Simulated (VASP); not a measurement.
# BiPd3 (Fm-3m) in VASP: further runs

The runs below take BiPd3 through single point, with r2SCAN.

All numbers are computed with VASP 6.6.1; they aren't measurements. Logs are shortened: lines on timing, memory, paths and dates and some standing lists are left out, and cuts for length are marked.

### 1 The cell of the first run

Symmetry: Fm-3m, No. 225, cubic system. Conventional cell: a = 6.526 Å, b = 6.526 Å, c = 6.526 Å, α = 90.00°, β = 90.00°, γ = 90.00°. Within 3.7 Å of Bi (site symmetry m-3m) lie 14 Pd at 2.83 to 3.26 Å. Within 3.7 Å of Pd (site symmetry -43m) lie 10 Pd at 2.83 to 3.26 Å and 4 Bi at 2.83 Å. Within 3.7 Å of Pd (site symmetry m-3m) lie 8 Pd at 2.83 Å and 6 Bi at 3.26 Å.

### 2 Single point, r2SCAN

File POSCAR:

```
BiPd3
1.0
    0.0000000000      3.2630860000      3.2630860000
    3.2630860000      0.0000000000      3.2630860000
    3.2630860000      3.2630860000      0.0000000000
Bi Pd
1 3
Direct
    0.5000000000      0.5000000000      0.5000000000
    0.7500000000      0.7500000000      0.7500000000
    0.2500000000      0.2500000000      0.2500000000
    0.0000000000      0.0000000000      0.0000000000
```

File INCAR.step1:

```
ALGO = Normal
EDIFF = 1E-4
ENCUT = 520
GGA = PE
ISMEAR = 0
LASPH = True
LCHARG = False
LREAL = False
LWAVE = True
NBANDS = 30
NELM = 80
PREC = Accurate
SIGMA = 0.5
```

File INCAR.step2:

```
ALGO = Normal
EDIFF = 1E-7
ENCUT = 520
ISIF = 2
ISMEAR = 0
ISTART = 1
LASPH = True
LCHARG = False
LMIXTAU = True
LREAL = False
LWAVE = False
METAGGA = R2SCAN
NBANDS = 30
NELM = 80
PREC = Accurate
SIGMA = 0.5
```

File KPOINTS:

```
k-points
0
Gamma
  6 6 6
```

Potentials or basis: VASP PAW PBE potentials, release 64 (Bi_d, Pd).

The run is started by

```sh
$ cat potpaw_PBE.64/Bi_d/POTCAR potpaw_PBE.64/Pd/POTCAR > POTCAR
$ cp INCAR.step1 INCAR
$ mpirun -np 1 vasp_std > vasp.out
$ cp INCAR.step2 INCAR
$ mpirun -np 1 vasp_std > vasp.out
```

OUTCAR:

```text
EDIFF = 1E-7
   ENCUT = 520
   ISIF = 2
   ISMEAR = 0
   ISTART = 1
   LASPH = True
   LREAL = False
   METAGGA = R2SCAN
   NELM = 80
   PREC = Accurate

 ion  position               nearest neighbor table
   1  0.500  0.500  0.500-   2 2.83   3 2.83   3 2.83   3 2.83   3 2.83   2 2.83   2 2.83   2 2.83
                             4 3.26   4 3.26   4 3.26   4 3.26   4 3.26   4 3.26
   2  0.750  0.750  0.750-   1 2.83   4 2.83   1 2.83   1 2.83   1 2.83   4 2.83   4 2.83   4 2.83
                             3 3.26   3 3.26   3 3.26   3 3.26   3 3.26   3 3.26
   3  0.250  0.250  0.250-   1 2.83   4 2.83   4 2.83   4 2.83   4 2.83   1 2.83   1 2.83   1 2.83
                             2 3.26   2 3.26   2 3.26   2 3.26   2 3.26   2 3.26
   4  0.000  0.000  0.000-   2 2.83   3 2.83   2 2.83   2 2.83   2 2.83   3 2.83   3 2.83   3 2.83
                             1 3.26   1 3.26   1 3.26   1 3.26   1 3.26   1 3.26

  LATTYP: Found a face centered cubic cell.
 ALAT       =     6.5261720000

  Lattice vectors:

 A1 = (   0.0000000000,   3.2630860000,   3.2630860000)
 A2 = (   3.2630860000,   0.0000000000,   3.2630860000)
 A3 = (   3.2630860000,   3.2630860000,   0.0000000000)

Analysis of symmetry for initial positions (statically):
=====================================================================
 Subroutine PRICEL returns:
 Original cell was already a primitive cell.

 Routine SETGRP: Setting up the symmetry group for a
 face centered cubic supercell.

 Subroutine GETGRP returns: Found 48 space group operations
 (whereof 48 operations were pure point group operations)
 out of a pool of 48 trial point group operations.

The static configuration has the point symmetry O_h .

Analysis of symmetry for dynamics (positions and initial velocities):
=====================================================================
 Subroutine PRICEL returns:
 Original cell was already a primitive cell.

 Routine SETGRP: Setting up the symmetry group for a
 face centered cubic supercell.

 Subroutine GETGRP returns: Found 48 space group operations
 (whereof 48 operations were pure point group operations)
 out of a pool of 48 trial point group operations.

The dynamic configuration has the point symmetry O_h .

 Subroutine INISYM returns: Found 48 space group operations
 (whereof 48 operations are pure point group operations),
 and found     1 'primitive' translations

----------------------------------------------------------------------------------------

[... 88 lines left out ...]
   LREAL  =      F    real-space projection
   EDIFFG = 0.1E-05   stopping-criterion for IOM
   NSW    =      0    number of steps for IOM
   IBRION =     -1    ionic relax: 0-MD 1-quasi-New 2-CG
   NFREE  =      0    steps in history (QN), initial steepest desc. (CG)
   ISIF   =      2    stress and relaxation
   ISYM   =      2    0-nonsym 1-usesym 2-fastsym
   POTIM  = 0.5000    time-step for ionic-motion
   TEBEG  =    0.0;   TEEND  =   0.0 temperature during run
   PSTRESS=    0.0 pullay stress
   NELECT =      45.0000    total number of electrons
   NUPDOWN=      -1.0000    fix difference up-down
   EMIN   =  10.00;   EMAX   =-10.00  energy-range for DOS
   EFERMI =   0.00;   METHOD = LEGACY
   ISMEAR =     0;   SIGMA  =   0.50  broadening in eV -4-tet -1-fermi 0-gaus
   EFERMI_NEDOS =   21; number of points for ismear=-14 and -15
   IALGO  =     38    algorithm
   IMIX   =      4    mixing-type and parameters
     AMIX     =   0.40;   BMIX     =  1.00
     AMIX_MAG =   1.60;   BMIX_MAG =  1.00
  volume/ion in A,a.u.               =      17.37       117.23
  Fermi-wavevector in a.u.,A,eV,Ry     =   1.416361  2.676533 27.294337  2.006077
  Thomas-Fermi vector in A             =   2.537703
   LORBIT       =      0    0 simple, 1 ext, 2 COOP (PROOUT), +10 PAW based schemes
   METAGGA = R2SCAN    functional components
   LHFCALC =     F    Hartree Fock is set to
   AEXX    =    0.0000 exact exchange contribution
   IVDW    =     0    specifies the selected vdW correction
   LEPSILON=     F    determine dielectric tensor
   LRPA    =     F    only Hartree local field effects (RPA)
 non-spin polarized calculation
 Gauss-broadening in eV      SIGMA  =   0.50
  energy-cutoff  :      520.00
  volume of cell :       69.49
 maximum number of plane-waves:      1895
 NGX is ok and might be reduce to    36
   NGX = 17   NGY = 17   NGZ = 17

 number of electron      44.9999996 magnetization

 Free energy of the ion-electron system (eV)
  ---------------------------------------------------
  ext. energy  EPLUGINS =         0.00000000
  ---------------------------------------------------
  free energy    TOTEN  =      -128.32591505 eV

  energy without entropy =     -128.04467163  energy(sigma->0) =     -128.18529334

 E-fermi :  10.0458     XC(G=0): -13.4196

 val. band max:       10.0130290214   @ k =  -0.3333   0.3333   0.1667
 cond. band min:      10.1225045946   @ k =   0.5000   0.3333   0.1667
 fundamental gap:      0.1094755732
 Fermi energy:        10.0458128160

 k-point     1 :       0.0000    0.0000    0.0000
  band No.  band energies     occupation
      1     -13.5971      2.00000
      2     -13.5971      2.00000
      3     -13.5971      2.00000
      4     -13.5559      2.00000
      5     -13.5559      2.00000
      6      -2.7214      2.00000
[... 517 lines left out ...]
     29      20.4181      0.00000
     30      21.1424      0.00000

------------------------ aborting loop because EDIFF is reached ----------------------------------------

  FORCE on cell =-STRESS in cart. coord.  units (eV):
  Direction    XX          YY          ZZ          XY          YZ          ZX
  --------------------------------------------------------------------------------------
  -------------------------------------------------------------------------------------
  Total        0.3622534      0.3622534      0.3622534      0.0000000      0.0000000      0.0000000
  in kB        8.3523262      8.3523262      8.3523262      0.0000000      0.0000000      0.0000000
  external PRESSURE =       8.3523262 kB  Pullay stress =       0.0000000 kB

 VOLUME and BASIS-vectors are now :
 -----------------------------------------------------------------------------
  energy-cutoff  :      520.00
  volume of cell :       69.49
      direct lattice vectors                 reciprocal lattice vectors
     0.000000000  3.263086000  3.263086000    -0.153229182  0.153229182  0.153229182
     3.263086000  0.000000000  3.263086000     0.153229182 -0.153229182  0.153229182
     3.263086000  3.263086000  0.000000000     0.153229182  0.153229182 -0.153229182

 POSITION                                       TOTAL-FORCE (eV/Angst)
 -----------------------------------------------------------------------------------
      3.26309      3.26309      3.26309        -0.000000      0.000000     -0.000000
      4.89463      4.89463      4.89463        -0.000000     -0.000000     -0.000000
      1.63154      1.63154      1.63154         0.000000      0.000000      0.000000
      0.00000      0.00000      0.00000        -0.000000      0.000000     -0.000000
 -----------------------------------------------------------------------------------
    total drift:                                0.000000      0.000000      0.000000

  FREE ENERGIE OF THE ION-ELECTRON SYSTEM (eV)
  ---------------------------------------------------
  free  energy   TOTEN  =      -128.3259150484 eV

  energy  without entropy=     -128.0446716281  energy(sigma->0) =     -128.18529334
```

Wall time 2 min (1 thread of Intel Xeon Platinum 8375C at 2.90GHz (Ice Lake), shared host); peak memory 0.22 GiB.

What came out:

- Free energy: -128.3259 eV
- Pressure: 0.8 GPa

Levels at points of the mesh, in eV from the Fermi level:
| k point | band 20 | band 21 | band 22 | band 23 | band 24 | band 25 |
| --- | --- | --- | --- | --- | --- | --- |
| (0.00, 0.00, 0.00) | -1.29 | -1.29 | -0.71 | 2.78 | 2.78 | 2.78 |
| (0.50, 0.00, 0.00) | -1.33 | -1.33 | -1.02 | 1.31 | 2.69 | 2.69 |
| (0.50, 0.50, 0.00) | -1.56 | -1.47 | -0.93 | -0.93 | -0.93 | 2.13 |

Caveat: the PAW data sets were made with another functional, which shifts forces and pressure a little; spin-orbit coupling is left out, which moves the levels of the heavy elements.

### 3 Single point, r2SCAN

POSCAR is that of step 2.

File INCAR.step1:

```
ALGO     = Normal         # electronic algorithm
EDIFF    = 1E-4           # SCF threshold, eV
ENCUT    = 520            # plane-wave cutoff, eV
GGA      = PE             # functional
ISMEAR   = 0              # smearing method
LASPH    = T              # aspherical terms in the spheres
LCHARG   = F              # write CHGCAR
LREAL    = F              # projectors in reciprocal space
LWAVE    = T              # write WAVECAR
NBANDS   = 30             # bands
NELM     = 100            # most SCF steps
PREC     = Accurate       # precision mode
SIGMA    = 0.3            # smearing width, eV
```

File INCAR.step2:

```
ALGO     = Normal         # electronic algorithm
EDIFF    = 1E-6           # SCF threshold, eV
ENCUT    = 520            # plane-wave cutoff, eV
ISIF     = 2              # what is computed and relaxed
ISMEAR   = 0              # smearing method
ISTART   = 1            
LASPH    = T              # aspherical terms in the spheres
LCHARG   = T              # write CHGCAR
LELF     = T              # ELF
LMIXTAU  = T            
LREAL    = F              # projectors in reciprocal space
LVHAR    = T            
LWAVE    = F              # write WAVECAR
METAGGA  = R2SCAN         # meta-GGA
NBANDS   = 30             # bands
NELM     = 100            # most SCF steps
PREC     = Accurate       # precision mode
SIGMA    = 0.3            # smearing width, eV
```

KPOINTS is that of step 2.

Potentials or basis: VASP PAW PBE potentials, release 64 (Bi_d, Pd).

The run is started by

```sh
$ cat potpaw_PBE.64/Bi_d/POTCAR potpaw_PBE.64/Pd/POTCAR > POTCAR
$ cp INCAR.step1 INCAR
$ mpirun -np 1 vasp_std > vasp.out
$ cp INCAR.step2 INCAR
$ mpirun -np 1 vasp_std > vasp.out
```

It took 96 s on 1 thread of Intel Xeon Platinum 8375C at 2.90GHz (Ice Lake), shared host; peak memory 0.22 GiB.

The run converged. Its results:

```yaml
Free_energy: -128.2333 eV
Pressure: 0.8 GPa
```

Levels at points of the mesh, in eV from the Fermi level:
| k point | band 18 | band 19 | band 20 | band 21 | band 22 | band 23 | band 24 | band 25 | band 26 | band 27 |
| --- | --- | --- | --- | --- | --- | --- | --- | --- | --- | --- |
| (0.00, 0.00, 0.00) | -1.41 | -1.41 | -1.27 | -1.27 | -0.70 | 2.80 | 2.80 | 2.80 | 5.98 | 5.98 |
| (0.50, 0.00, 0.00) | -1.46 | -1.46 | -1.31 | -1.31 | -1.00 | 1.32 | 2.70 | 2.70 | 4.87 | 4.87 |
| (0.50, 0.50, 0.00) | -1.76 | -1.73 | -1.54 | -1.45 | -0.91 | -0.91 | -0.91 | 2.15 | 4.35 | 9.40 |

Caveat: the PAW data sets were made with another functional, which shifts forces and pressure a little; spin-orbit coupling is left out, which moves the levels of the heavy elements.
